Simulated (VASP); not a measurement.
# LaOsN3 (Pm-3m) in VASP: single point with PBEsol+U

Aim: the single point of LaOsN3 with PBEsol+U.

Everything below comes from runs of VASP 6.6.1. Logs are shortened: lines on timing, memory, paths and dates and some standing lists are left out, and cuts for length are marked.

**1. The cell of the first run**

It takes space group Pm-3m (No. 221, cubic). The conventional cell has a = 3.951 Å, b = 3.951 Å, c = 3.951 Å, α = 90.00°, β = 90.00°, γ = 90.00°. Within 3.7 Å of La (site symmetry m-3m) lie 12 N at 2.79 Å and 8 Os at 3.42 Å. N (site symmetry 4/mmm) has 2 Os at 1.98 Å within 2.6 Å. Within 2.6 Å of Os (site symmetry m-3m) lie 6 N at 1.98 Å.

**2. Single point, PBEsol+U, collinear spin**

INCAR

```
SYSTEM = LaOsN3
PREC = Accurate
ENCUT = 520
EDIFF = 1E-6
ISMEAR = 0
SIGMA = 0.05
LREAL = .FALSE.
LASPH = .TRUE.
NELM = 150
ALGO = Normal
ISIF = 2
LWAVE = .FALSE.
LCHARG = .FALSE.
ISPIN = 2
MAGMOM = 0 0 0 0 2
LORBIT = 11
LMAXMIX = 6
LDAU = .TRUE.
LDAUTYPE = 2
LDAUL = -1 -1 2
LDAUU = 0 0 1
LDAUJ = 0 0 0
LDAUPRINT = 1
GGA = PS
NBANDS = 29
```

KPOINTS

```
Automatic mesh
0
G
  5 5 5
  0 0 0
```

POSCAR

```
LaOsN3
1.0
    3.9505559200      0.0000000000      0.0000000000
    0.0000000000      3.9505559200      0.0000000000
    0.0000000000      0.0000000000      3.9505559200
La N Os
1 3 1
Direct
    0.5000000000      0.5000000000      0.5000000000
    0.5000000000      0.0000000000      0.0000000000
    0.0000000000      0.5000000000      0.0000000000
    0.0000000000      0.0000000000      0.5000000000
    0.0000000000      0.0000000000      0.0000000000
```

Potentials or basis: VASP PAW PBE potentials, release 64 (La, N, Os).

Run with:

```sh
cat potpaw_PBE.64/La/POTCAR potpaw_PBE.64/N/POTCAR potpaw_PBE.64/Os/POTCAR > POTCAR
mpirun -np 1 vasp_std > vasp.out
```

OUTCAR:

```text
SYSTEM = LaOsN3
   PREC = Accurate
   ENCUT = 520
   EDIFF = 1E-6
   ISMEAR = 0
   LREAL = .FALSE.
   LASPH = .TRUE.
   NELM = 150
   ISIF = 2
   ISPIN = 2
   LORBIT = 11
   GGA = PS

 ion  position               nearest neighbor table
   1  0.500  0.500  0.500-   5 3.42   5 3.42   5 3.42   5 3.42   5 3.42   5 3.42   5 3.42   5 3.42

   2  0.500  0.000  0.000-   5 1.98   5 1.98
   3  0.000  0.500  0.000-   5 1.98   5 1.98
   4  0.000  0.000  0.500-   5 1.98   5 1.98
   5  0.000  0.000  0.000-   2 1.98   3 1.98   4 1.98   4 1.98   3 1.98   2 1.98   1 3.42   1 3.42
                             1 3.42   1 3.42   1 3.42   1 3.42   1 3.42   1 3.42

  LATTYP: Found a simple cubic cell.
 ALAT       =     3.9505559200

  Lattice vectors:

 A1 = (   3.9505559200,   0.0000000000,   0.0000000000)
 A2 = (   0.0000000000,   3.9505559200,   0.0000000000)
 A3 = (   0.0000000000,   0.0000000000,   3.9505559200)

Analysis of symmetry for initial positions (statically):
=====================================================================
 Subroutine PRICEL returns:
 Original cell was already a primitive cell.

 Routine SETGRP: Setting up the symmetry group for a
 simple cubic supercell.

 Subroutine GETGRP returns: Found 48 space group operations
 (whereof 48 operations were pure point group operations)
 out of a pool of 48 trial point group operations.

The static configuration has the point symmetry O_h .

Analysis of symmetry for dynamics (positions and initial velocities):
=====================================================================
 Subroutine PRICEL returns:
 Original cell was already a primitive cell.

 Routine SETGRP: Setting up the symmetry group for a
 simple cubic supercell.

 Subroutine GETGRP returns: Found 48 space group operations
 (whereof 48 operations were pure point group operations)
 out of a pool of 48 trial point group operations.

The dynamic configuration has the point symmetry O_h .

Analysis of structural, dynamic, and magnetic symmetry:
=====================================================================
 Subroutine PRICEL returns:
 Original cell was already a primitive cell.

 Routine SETGRP: Setting up the symmetry group for a
 simple cubic supercell.

 Subroutine GETGRP returns: Found 48 space group operations
 (whereof 48 operations were pure point group operations)
 out of a pool of 48 trial point group operations.

The overall configuration has the point symmetry O_h .

 Subroutine INISYM returns: Found 48 space group operations
 (whereof 48 operations are pure point group operations),
 and found     1 'primitive' translations

----------------------------------------------------------------------------------------

                                     Primitive cell

  volume of cell :      61.6559

  direct lattice vectors                    reciprocal lattice vectors
     3.950555920  0.000000000  0.000000000     0.253128932  0.000000000  0.000000000
     0.000000000  3.950555920  0.000000000     0.000000000  0.253128932  0.000000000
     0.000000000  0.000000000  3.950555920     0.000000000  0.000000000  0.253128932

  length of vectors
     3.950555920  3.950555920  3.950555920     0.253128932  0.253128932  0.253128932

  position of ions in fractional coordinates (direct lattice)
     0.500000000  0.500000000  0.500000000
     0.500000000  0.000000000  0.000000000
     0.000000000  0.500000000  0.000000000
     0.000000000  0.000000000  0.500000000
     0.000000000  0.000000000  0.000000000

  ion indices of the primitive-cell ions
   primitive index   ion index
                 1           1
                 2           2
                 3           3
[... 82 lines left out ...]
  Thomas-Fermi vector in A             =   2.470636
   LORBIT       =     11    0 simple, 1 ext, 2 COOP (PROOUT), +10 PAW based schemes
 LDA+U is selected, type is set to LDAUTYPE =  2
   angular momentum for each species LDAUL =    -1   -1    2
   U (eV)           for each species LDAUU =   0.0  0.0  1.0
   J (eV)           for each species LDAUJ =   0.0  0.0  0.0
   GGA     = PS    functional components
   LHFCALC =     F    Hartree Fock is set to
   AEXX    =    0.0000 exact exchange contribution
   IVDW    =     0    specifies the selected vdW correction
   LEPSILON=     F    determine dielectric tensor
   LRPA    =     F    only Hartree local field effects (RPA)
 spin polarized calculation
 Gauss-broadening in eV      SIGMA  =   0.05
  energy-cutoff  :      520.00
  volume of cell :       61.66
 maximum number of plane-waves:      1679
 NGX is ok and might be reduce to    30
   NGX = 15   NGY = 15   NGZ = 15

 number of electron      34.0000000 magnetization       2.0000000

atom =   5  type =  3  l = 2

 onsite density matrix

spin component  1

  0.6257 -0.0000  0.0000  0.0000  0.0000
 -0.0000  0.6257 -0.0000  0.0000  0.0000
  0.0000 -0.0000  0.5750 -0.0000 -0.0000
  0.0000  0.0000 -0.0000  0.6257  0.0000
  0.0000  0.0000 -0.0000  0.0000  0.5750

spin component  2

  0.6266  0.0000  0.0000  0.0000  0.0000
  0.0000  0.6266 -0.0000  0.0000  0.0000
  0.0000 -0.0000  0.5749 -0.0000 -0.0000
  0.0000  0.0000 -0.0000  0.6266  0.0000
  0.0000  0.0000 -0.0000  0.0000  0.5749

 occupancies and eigenvectors

  o =  0.5749  v =  0.0000  0.0000  0.0000  0.0000  0.0000  0.0000 -0.0000 -0.9999 -0.0000 -0.0104      0.0000  0.0000  0.0000  0.0000  0.0000  0.0000  0.0000  0.0000  0.0000  0.0000
  o =  0.5749  v =  0.0000  0.0000  0.0000  0.0000  0.0000  0.0000  0.0000 -0.0104 -0.0000  0.9999      0.0000  0.0000  0.0000  0.0000  0.0000  0.0000  0.0000  0.0000  0.0000  0.0000
  o =  0.5750  v =  0.0000 -0.0000  0.9998 -0.0000  0.0220  0.0000  0.0000  0.0000  0.0000  0.0000      0.0000  0.0000  0.0000  0.0000  0.0000  0.0000  0.0000  0.0000  0.0000  0.0000
  o =  0.5750  v =  0.0000  0.0000  0.0220 -0.0000 -0.9998  0.0000  0.0000  0.0000  0.0000  0.0000      0.0000  0.0000  0.0000  0.0000  0.0000  0.0000  0.0000  0.0000  0.0000  0.0000
  o =  0.6257  v =  0.0000  0.5158  0.0000 -0.8567  0.0000  0.0000  0.0000  0.0000  0.0000  0.0000      0.0000  0.0000  0.0000  0.0000  0.0000  0.0000  0.0000  0.0000  0.0000  0.0000
  o =  0.6257  v =  1.0000  0.0000  0.0000  0.0000  0.0000  0.0000  0.0000  0.0000  0.0000  0.0000      0.0000  0.0000  0.0000  0.0000  0.0000  0.0000  0.0000  0.0000  0.0000  0.0000
  o =  0.6257  v =  0.0000  0.8567  0.0000  0.5158  0.0000  0.0000  0.0000  0.0000  0.0000  0.0000      0.0000  0.0000  0.0000  0.0000  0.0000  0.0000  0.0000  0.0000  0.0000  0.0000
  o =  0.6266  v =  0.0000  0.0000  0.0000  0.0000  0.0000  0.0000 -0.0632 -0.0000  0.9980  0.0000      0.0000  0.0000  0.0000  0.0000  0.0000  0.0000  0.0000  0.0000  0.0000  0.0000
  o =  0.6266  v =  0.0000  0.0000  0.0000  0.0000  0.0000  0.0000 -0.9980  0.0000 -0.0632  0.0000      0.0000  0.0000  0.0000  0.0000  0.0000  0.0000  0.0000  0.0000  0.0000  0.0000
  o =  0.6266  v =  0.0000  0.0000  0.0000  0.0000  0.0000  1.0000  0.0000  0.0000  0.0000  0.0000      0.0000  0.0000  0.0000  0.0000  0.0000  0.0000  0.0000  0.0000  0.0000  0.0000

 number of electron      33.9999993 magnetization      -0.0056833

 Free energy of the ion-electron system (eV)
  ---------------------------------------------------
  ext. energy  EPLUGINS =         0.00000000
  ---------------------------------------------------
  free energy    TOTEN  =       -44.57179096 eV

  energy without entropy =      -44.56536743  energy(sigma->0) =      -44.56857919

 E-fermi :   8.7643     XC(G=0): -12.2704

 val. band max:        8.7526700846   @ k =   0.4000   0.2000   0.2000
 cond. band min:       9.4618468301   @ k =   0.4000   0.4000   0.0000
 fundamental gap:      0.7091767454
 Fermi energy:         8.7643190475

 spin component 1

 k-point     1 :       0.0000    0.0000    0.0000
  band No.  band energies     occupation
      1     -23.0325      1.00000
      2      -7.2466      1.00000
      3      -6.6929      1.00000
      4      -6.6929      1.00000
      5      -6.6929      1.00000
      6      -5.7169      1.00000
[... 309 lines left out ...]
     28      13.6945      0.00000
     29      13.6945      0.00000
 Fermi energy:         8.7643190475

 spin component 2

 k-point     1 :       0.0000    0.0000    0.0000
  band No.  band energies     occupation
      1     -23.0325      1.00000
      2      -7.2478      1.00000
      3      -6.6930      1.00000
      4      -6.6930      1.00000
      5      -6.6930      1.00000
      6      -5.7181      1.00000
[... 309 lines left out ...]
     28      13.6940      0.00000
     29      13.6940      0.00000

------------------------ aborting loop because EDIFF is reached ----------------------------------------

  FORCE on cell =-STRESS in cart. coord.  units (eV):
  Direction    XX          YY          ZZ          XY          YZ          ZX
  --------------------------------------------------------------------------------------
  -------------------------------------------------------------------------------------
  Total       -3.2263917     -3.2263917     -3.2263917     -0.0000000     -0.0000000      0.0000000
  in kB      -83.8403417    -83.8403417    -83.8403417     -0.0000000     -0.0000000      0.0000000
  external PRESSURE =     -83.8403417 kB  Pullay stress =       0.0000000 kB

 VOLUME and BASIS-vectors are now :
 -----------------------------------------------------------------------------
  energy-cutoff  :      520.00
  volume of cell :       61.66
      direct lattice vectors                 reciprocal lattice vectors
     3.950555920  0.000000000  0.000000000     0.253128932  0.000000000  0.000000000
     0.000000000  3.950555920  0.000000000     0.000000000  0.253128932  0.000000000
     0.000000000  0.000000000  3.950555920     0.000000000  0.000000000  0.253128932

 POSITION                                       TOTAL-FORCE (eV/Angst)
 -----------------------------------------------------------------------------------
      1.97528      1.97528      1.97528         0.000000      0.000000      0.000000
      1.97528      0.00000      0.00000         0.000000      0.000000      0.000000
      0.00000      1.97528      0.00000         0.000000      0.000000      0.000000
      0.00000      0.00000      1.97528         0.000000      0.000000      0.000000
      0.00000      0.00000      0.00000         0.000000      0.000000      0.000000
 -----------------------------------------------------------------------------------
    total drift:                                0.000000     -0.000000      0.000000

  FREE ENERGIE OF THE ION-ELECTRON SYSTEM (eV)
  ---------------------------------------------------
  free  energy   TOTEN  =       -44.5717909613 eV

  energy  without entropy=      -44.5653674256  energy(sigma->0) =      -44.56857919

 total charge

# of ion       s       p       d       f       tot
--------------------------------------------------
    1        2.014   5.654   0.586   0.241   8.496
    2        1.248   2.438   0.000   0.000   3.685
    3        1.248   2.438   0.000   0.000   3.685
    4        1.248   2.438   0.000   0.000   3.685
    5        0.674   1.086   5.972   0.000   7.732
--------------------------------------------------
tot          6.430  14.053   6.558   0.241  27.283

 magnetization (x)

# of ion       s       p       d       f       tot
--------------------------------------------------
    1        0.000  -0.000  -0.000  -0.000  -0.000
    2       -0.000  -0.001   0.000   0.000  -0.001
    3       -0.000  -0.001   0.000   0.000  -0.001
    4       -0.000  -0.001   0.000   0.000  -0.001
    5       -0.000  -0.000  -0.002   0.000  -0.003
--------------------------------------------------
tot         -0.000  -0.002  -0.003  -0.000  -0.004
```

Run time: 26 s. Hardware: 1 thread of Intel Xeon 6975P-C (Granite Rapids), shared host; peak memory 0.21 GiB.

Results:

| Quantity | Value |
| --- | --- |
| Free energy | -44.5718 eV |
| Pressure | -8.4 GPa |
| Band gap on the k mesh | zero (filled and empty bands overlap) |
| Net moment | -0.01 μB per cell |
| Valence electrons inside the program's atomic spheres | La 8.50; N 3.69; Os 7.73 |

Levels at points of the mesh, in eV from the Fermi level:
Spin up:
| k point | band 14 | band 15 | band 16 | band 17 | band 18 | band 19 | band 20 | band 21 |
| --- | --- | --- | --- | --- | --- | --- | --- | --- |
| (0.00, 0.00, 0.00) | -1.91 | -1.91 | -1.91 | -0.39 | -0.39 | -0.39 | 0.94 | 0.94 |
Spin down:
| k point | band 15 | band 16 | band 17 | band 18 | band 19 | band 20 |
| --- | --- | --- | --- | --- | --- | --- |
| (0.00, 0.00, 0.00) | -1.91 | -1.91 | -0.39 | -0.39 | -0.39 | 0.93 |

Eigenvalues of the final occupation matrices:
```csv
site,spin,trace,eigenvalues
site 5 d,1,3.03,0.57 0.57 0.63 0.63 0.63
site 5 d,2,3.03,0.57 0.57 0.63 0.63 0.63
```

Caveat: the cell stands under tension; the PAW data sets were made with another functional, which shifts forces and pressure a little; spin-orbit coupling is left out, which moves the levels of the heavy elements.
